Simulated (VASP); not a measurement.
# MnNiO2 (P4/mmm) in VASP: notebook

MnNiO2 is run at these levels: PBEsol; tasks: single point.

All numbers are computed with VASP 6.6.1; they aren't measurements. Logs are shortened: lines on timing, memory, paths and dates and some standing lists are left out, and cuts for length are marked.

### Step 1. The cell of the first run

Symmetry: P4/mmm, No. 123, tetragonal system. The conventional cell has a = 3.031 Å, b = 3.031 Å, c = 4.285 Å, α = 90.00°, β = 90.00°, γ = 90.00°. Ni (site symmetry 4/mmm) has 6 O at 2.14 Å within 2.8 Å. Mn (site symmetry 4/mmm) has 6 O at 2.14 Å within 2.8 Å. Within 2.8 Å of O (site symmetry 4/mmm) lie 2 Ni at 2.14 Å and 4 Mn at 2.14 Å. O (site symmetry 4/mmm) has 2 Mn at 2.14 Å and 4 Ni at 2.14 Å within 2.8 Å.

### Step 2. Single point, PBEsol, collinear spin, ferromagnetic start (9.84 Å³/atom)

Contents of INCAR:

```
SYSTEM = MnNiO2
ALGO = Normal
EDIFF = 1E-6
ENCUT = 600
GGA = PS
GGA_COMPAT = .FALSE.
ISIF = 2
ISMEAR = -1
ISPIN = 2
LASPH = .TRUE.
LCHARG = .FALSE.
LMAXMIX = 4
LORBIT = 11
LREAL = .FALSE.
LWAVE = .FALSE.
MAGMOM = 1 4 0 0
NBANDS = 30
NELM = 200
PREC = Accurate
SIGMA = 0.05
```

Contents of KPOINTS:

```
k-points
0
G
  9 9 6
  0 0 0
```

Contents of POSCAR:

```
MnNiO2
1.0
    3.0312674995      0.0000000000      0.0000000000
    0.0000000000      3.0312674995      0.0000000000
    0.0000000000      0.0000000000      4.2847948635
Ni Mn O
1 1 2
Direct
    0.0000000000      0.0000000000      0.0000000000
    0.5000000000      0.5000000000      0.5000000000
    0.0000000000      0.0000000000      0.5000000000
    0.5000000000      0.5000000000      0.0000000000
```

Potentials or basis: VASP PAW PBE potentials, release 64 (Ni, Mn_pv, O).

Run with:

```sh
cat potpaw_PBE.64/Ni/POTCAR potpaw_PBE.64/Mn_pv/POTCAR potpaw_PBE.64/O/POTCAR > POTCAR
mpirun -np 1 vasp_std > vasp.out
```

OUTCAR:

```text
SYSTEM = MnNiO2
   EDIFF = 1E-6
   ENCUT = 600
   GGA = PS
   ISIF = 2
   ISMEAR = -1
   ISPIN = 2
   LASPH = .TRUE.
   LORBIT = 11
   LREAL = .FALSE.
   NELM = 200
   PREC = Accurate

 ion  position               nearest neighbor table
   1  0.000  0.000  0.000-   3 2.14   3 2.14   4 2.14   4 2.14   4 2.14   4 2.14   2 3.03   2 3.03
                             2 3.03   2 3.03   2 3.03   2 3.03   2 3.03   2 3.03
   2  0.500  0.500  0.500-   4 2.14   4 2.14   3 2.14   3 2.14   3 2.14   3 2.14   1 3.03   1 3.03
                             1 3.03   1 3.03   1 3.03   1 3.03   1 3.03   1 3.03
   3  0.000  0.000  0.500-   1 2.14   1 2.14   2 2.14   2 2.14   2 2.14   2 2.14
   4  0.500  0.500  0.000-   2 2.14   2 2.14   1 2.14   1 2.14   1 2.14   1 2.14

  LATTYP: Found a simple tetragonal cell.
 ALAT       =     3.0312674995
 C/A-ratio  =     1.4135324132

  Lattice vectors:

 A1 = (   3.0312674995,   0.0000000000,   0.0000000000)
 A2 = (   0.0000000000,   3.0312674995,   0.0000000000)
 A3 = (   0.0000000000,   0.0000000000,   4.2847948635)

Analysis of symmetry for initial positions (statically):
=====================================================================
 Subroutine PRICEL returns:
 Original cell was already a primitive cell.

 Routine SETGRP: Setting up the symmetry group for a
 simple tetragonal supercell.

 Subroutine GETGRP returns: Found 16 space group operations
 (whereof 16 operations were pure point group operations)
 out of a pool of 16 trial point group operations.

The static configuration has the point symmetry D_4h.

Analysis of symmetry for dynamics (positions and initial velocities):
=====================================================================
 Subroutine PRICEL returns:
 Original cell was already a primitive cell.

 Routine SETGRP: Setting up the symmetry group for a
 simple tetragonal supercell.

 Subroutine GETGRP returns: Found 16 space group operations
 (whereof 16 operations were pure point group operations)
 out of a pool of 16 trial point group operations.

The dynamic configuration has the point symmetry D_4h.

Analysis of structural, dynamic, and magnetic symmetry:
=====================================================================
 Subroutine PRICEL returns:
 Original cell was already a primitive cell.

 Routine SETGRP: Setting up the symmetry group for a
 simple tetragonal supercell.

 Subroutine GETGRP returns: Found 16 space group operations
 (whereof 16 operations were pure point group operations)
 out of a pool of 16 trial point group operations.

The overall configuration has the point symmetry D_4h.

 Subroutine INISYM returns: Found 16 space group operations
 (whereof 16 operations are pure point group operations),
 and found     1 'primitive' translations

----------------------------------------------------------------------------------------

                                     Primitive cell

  volume of cell :      39.3712

  direct lattice vectors                    reciprocal lattice vectors
     3.031267500  0.000000000  0.000000000     0.329895003  0.000000000  0.000000000
     0.000000000  3.031267500  0.000000000     0.000000000  0.329895003  0.000000000
     0.000000000  0.000000000  4.284794864     0.000000000  0.000000000  0.233383402

  length of vectors
     3.031267500  3.031267500  4.284794864     0.329895003  0.329895003  0.233383402

  position of ions in fractional coordinates (direct lattice)
     0.000000000  0.000000000  0.000000000
     0.500000000  0.500000000  0.500000000
     0.000000000  0.000000000  0.500000000
     0.500000000  0.500000000  0.000000000

  ion indices of the primitive-cell ions
   primitive index   ion index
                 1           1
                 2           2
                 3           3
                 4           4

----------------------------------------------------------------------------------------

 KPOINTS: k-points

Automatic generation of k-mesh.
 Grid dimensions read from file:
 generate k-points for:    9    9    6

 Generating k-lattice:

  Cartesian coordinates                     Fractional coordinates (reciprocal lattice)
     0.036655000  0.000000000  0.000000000     0.111111111  0.000000000  0.000000000
     0.000000000  0.036655000  0.000000000     0.000000000  0.111111111  0.000000000
     0.000000000  0.000000000  0.038897234     0.000000000  0.000000000  0.166666667

  Length of vectors
     0.036655000  0.036655000  0.038897234

  Shift w.r.t. Gamma in fractional coordinates (k-lattice)
     0.000000000  0.000000000  0.000000000

 Subroutine IBZKPT returns following result:
 ===========================================

 Found     60 irreducible k-points:

 Following reciprocal coordinates:
            Coordinates               Weight
  0.000000  0.000000  0.000000      1.000000
  0.111111  0.000000  0.000000      4.000000
  0.222222  0.000000  0.000000      4.000000
  0.333333  0.000000  0.000000      4.000000
  0.444444  0.000000  0.000000      4.000000
  0.111111  0.111111  0.000000      4.000000
[... 16 lines left out ...]
  0.333333  0.111111  0.166667     16.000000
  0.444444  0.111111  0.166667     16.000000
 [... further k-points ...]
   k-points           NKPTS =     60   k-points in BZ     NKDIM =     60   number of bands    NBANDS=     30
   number of dos      NEDOS =    301   number of ions     NIONS =      4
   total plane-waves  NPLWV =  20736
   dimension x,y,z NGX =    24 NGY =   24 NGZ =   36
   dimension x,y,z NGXF=    48 NGYF=   48 NGZF=   72
   ions per type =               1   1   2
   NGX,Y,Z   is equivalent  to a cutoff of  13.16, 13.16, 13.97 a.u.
   NGXF,Y,Z  is equivalent  to a cutoff of  26.32, 26.32, 27.94 a.u.
 SYSTEM =  MnNiO2
   PREC   = accura    normal or accurate (medium, high low for compatibility)
   ISTART =      0    job   : 0-new  1-cont  2-samecut
   ICHARG =      2    charge: 1-file 2-atom 10-const
   ISPIN  =      2    spin polarized calculation?
   LNONCOLLINEAR =      F non collinear calculations
   LSORBIT =      F    spin-orbit coupling
   LASPH  =      T    aspherical Exc in radial PAW
   ENCUT  =  600.0 eV  44.10 Ry    6.64 a.u.   6.05  6.05  8.56*2*pi/ulx,y,z
   NELM   =    200;   NELMIN=  2; NELMDL= -5     # of ELM steps
   EDIFF  = 0.1E-05   stopping-criterion for ELM
   LREAL  =      F    real-space projection
   EDIFFG = 0.1E-04   stopping-criterion for IOM
   NSW    =      0    number of steps for IOM
   IBRION =     -1    ionic relax: 0-MD 1-quasi-New 2-CG
   NFREE  =      0    steps in history (QN), initial steepest desc. (CG)
   ISIF   =      2    stress and relaxation
   ISYM   =      2    0-nonsym 1-usesym 2-fastsym
   POTIM  = 0.5000    time-step for ionic-motion
   TEBEG  =    0.0;   TEEND  =   0.0 temperature during run
   PSTRESS=    0.0 pullay stress
   NELECT =      35.0000    total number of electrons
   NUPDOWN=      -1.0000    fix difference up-down
   EMIN   =  10.00;   EMAX   =-10.00  energy-range for DOS
   EFERMI =   0.00;   METHOD = LEGACY
   ISMEAR =    -1;   SIGMA  =   0.05  broadening in eV -4-tet -1-fermi 0-gaus
   EFERMI_NEDOS =   21; number of points for ismear=-14 and -15
   IALGO  =     38    algorithm
   IMIX   =      4    mixing-type and parameters
     AMIX     =   0.40;   BMIX     =  1.00
     AMIX_MAG =   1.60;   BMIX_MAG =  1.00
  volume/ion in A,a.u.               =       9.84        66.42
  Fermi-wavevector in a.u.,A,eV,Ry     =   1.574121  2.974657 33.713271  2.477856
  Thomas-Fermi vector in A             =   2.675302
   LORBIT       =     11    0 simple, 1 ext, 2 COOP (PROOUT), +10 PAW based schemes
   GGA     = PS    functional components
   LHFCALC =     F    Hartree Fock is set to
   AEXX    =    0.0000 exact exchange contribution
   IVDW    =     0    specifies the selected vdW correction
   LEPSILON=     F    determine dielectric tensor
   LRPA    =     F    only Hartree local field effects (RPA)
 spin polarized calculation
  energy-cutoff  :      600.00
  volume of cell :       39.37
 maximum number of plane-waves:      1336
   NGX = 13   NGY = 13   NGZ = 17

 number of electron      35.0000024 magnetization       6.0370272

 Free energy of the ion-electron system (eV)
  ---------------------------------------------------
  ext. energy  EPLUGINS =         0.00000000
  ---------------------------------------------------
  free energy    TOTEN  =       -29.90181814 eV

  energy without entropy =      -29.88002697  energy(sigma->0) =      -29.89092255

 E-fermi :   7.7949     XC(G=0): -12.6228

 val. band max:        7.7894671896   @ k =   0.4444   0.4444   0.1667
 cond. band min:       7.8040532383   @ k =   0.1111   0.1111   0.5000
 fundamental gap:      0.0145860487
 Fermi energy:         7.7949323087

 spin component 1

 k-point     1 :       0.0000    0.0000    0.0000
  band No.  band energies     occupation
      1     -42.6487      1.00000
      2     -42.5923      1.00000
      3     -42.5923      1.00000
      4     -12.6963      1.00000
      5     -11.4090      1.00000
      6       0.6209      1.00000
[... 21 lines left out ...]
     28      23.4302      0.00000
     29      25.3703      0.00000

 k-point     2 :       0.1111    0.0000    0.0000
  band No.  band energies     occupation
      1     -42.6482      1.00000
      2     -42.5984      1.00000
      3     -42.5916      1.00000
      4     -12.6116      1.00000
      5     -11.3834      1.00000
      6       0.6776      1.00000
[... 21 lines left out ...]
     28      23.3103      0.00000
     29      24.5834      0.00000

 k-point     3 :       0.2222    0.0000    0.0000
  band No.  band energies     occupation
      1     -42.6470      1.00000
      2     -42.6141      1.00000
      3     -42.5899      1.00000
      4     -12.3788      1.00000
      5     -11.3290      1.00000
      6       0.8454      1.00000
[... 638 lines left out ...]
      5     -11.2945      1.00000
      6       0.2924      1.00000
[... 21 lines left out ...]
     28      21.3654      0.00000
     29      22.4737      0.00000

 k-point    24 :       0.4444    0.1111    0.1667
  band No.  band energies     occupation
      1     -42.6444      1.00000
      2     -42.6424      1.00000
      3     -42.5926      1.00000
      4     -11.7408      1.00000
      5     -11.3044      1.00000
      6      -0.0450      1.00000
[... 21 lines left out ...]
     28      21.2761      0.00000
     29      22.0481      0.00000

 [... further k-points ...]

 spin component 2

 k-point     1 :       0.0000    0.0000    0.0000
  band No.  band energies     occupation
      1     -38.3074      1.00000
      2     -38.2661      1.00000
      3     -38.2661      1.00000
      4     -12.2979      1.00000
      5     -10.9869      1.00000
      6       1.0395      1.00000
[... 21 lines left out ...]
     28      23.7444      0.00000
     29      26.1796      0.00000

 k-point     2 :       0.1111    0.0000    0.0000
  band No.  band energies     occupation
      1     -38.3068      1.00000
      2     -38.2739      1.00000
      3     -38.2652      1.00000
      4     -12.2137      1.00000
      5     -10.9620      1.00000
      6       1.1150      1.00000
[... 21 lines left out ...]
     28      24.0405      0.00000
     29      25.5360      0.00000

 k-point     3 :       0.2222    0.0000    0.0000
  band No.  band energies     occupation
      1     -38.3052      1.00000
      2     -38.2936      1.00000
      3     -38.2630      1.00000
      4     -11.9825      1.00000
      5     -10.9096      1.00000
      6       1.3391      1.00000
[... 638 lines left out ...]
      5     -10.8766      1.00000
      6       0.9233      1.00000
[... 21 lines left out ...]
     28      22.3961      0.00000
     29      23.5198      0.00000

 k-point    24 :       0.4444    0.1111    0.1667
  band No.  band energies     occupation
      1     -38.3290      1.00000
      2     -38.3021      1.00000
      3     -38.2661      1.00000
      4     -11.3551      1.00000
      5     -10.8824      1.00000
      6       0.6657      1.00000
[... 21 lines left out ...]
     28      21.7881      0.00000
     29      23.2887      0.00000

 [... further k-points ...]

 [bands above 29 left out]

------------------------ aborting loop because EDIFF is reached ----------------------------------------

  FORCE on cell =-STRESS in cart. coord.  units (eV):
  Direction    XX          YY          ZZ          XY          YZ          ZX
  --------------------------------------------------------------------------------------
  -------------------------------------------------------------------------------------
  Total       -1.6695212     -1.6695212     -2.2527923      0.0000000     -0.0000000     -0.0000000
  in kB      -67.9397544    -67.9397544    -91.6754770      0.0000000     -0.0000000     -0.0000000
  external PRESSURE =     -75.8516619 kB  Pullay stress =       0.0000000 kB

 VOLUME and BASIS-vectors are now :
 -----------------------------------------------------------------------------
  energy-cutoff  :      600.00
  volume of cell :       39.37
      direct lattice vectors                 reciprocal lattice vectors
     3.031267500  0.000000000  0.000000000     0.329895003  0.000000000  0.000000000
     0.000000000  3.031267500  0.000000000     0.000000000  0.329895003  0.000000000
     0.000000000  0.000000000  4.284794864     0.000000000  0.000000000  0.233383402

 POSITION                                       TOTAL-FORCE (eV/Angst)
 -----------------------------------------------------------------------------------
      0.00000      0.00000      0.00000         0.000000      0.000000      0.000000
      1.51563      1.51563      2.14240         0.000000      0.000000      0.000000
      0.00000      0.00000      2.14240         0.000000      0.000000      0.000000
      1.51563      1.51563      0.00000         0.000000      0.000000      0.000000
 -----------------------------------------------------------------------------------
    total drift:                                0.000000     -0.000000     -0.000000

  FREE ENERGIE OF THE ION-ELECTRON SYSTEM (eV)
  ---------------------------------------------------
  free  energy   TOTEN  =       -29.9018181391 eV

  energy  without entropy=      -29.8800269706  energy(sigma->0) =      -29.89092255

 total charge

# of ion       s       p       d       tot
------------------------------------------
    1        0.309   0.357   8.314   8.980
    2        0.230   6.218   4.942  11.389
    3        1.554   3.405   0.000   4.960
    4        1.551   3.386   0.000   4.937
--------------------------------------------------
tot          3.644  13.366  13.256  30.266

 magnetization (x)

# of ion       s       p       d       tot
------------------------------------------
    1        0.012   0.010   1.378   1.400
    2        0.029   0.027   3.974   4.030
    3        0.027   0.150   0.000   0.176
    4        0.024   0.188   0.000   0.212
--------------------------------------------------
tot          0.092   0.375   5.352   5.819
```

Run time: 5.5 min. Hardware: 1 thread of Oxide Virtual Turin-like, shared host; peak memory 0.24 GiB.

Results:

```yaml
Free_energy: -29.9018 eV
Pressure: -7.6 GPa
Net_moment: 6.04 μB per cell
Site_moments: Ni +1.40; Mn +4.03; O +0.18, +0.21 μB
Valence_electrons_inside_the_program's_atomic_spheres: Ni 8.98; Mn 11.39; O 4.96, 4.94
```

Stress tensor (GPa, compression positive):
```
-6.79  0.00  0.00
 0.00 -6.79  0.00
 0.00  0.00 -9.17
```

Caveat: the cell stands under tension; the PAW data sets were made with another functional, which shifts forces and pressure a little; semilocal functionals often make such compounds metallic where correlation or magnetic order opens a gap, which also shifts bond lengths. With open d or f shells a metallic result of PBEsol can be an artefact of self-interaction; +U or a hybrid may open a gap.

(Part 1 of 2 ends here.)
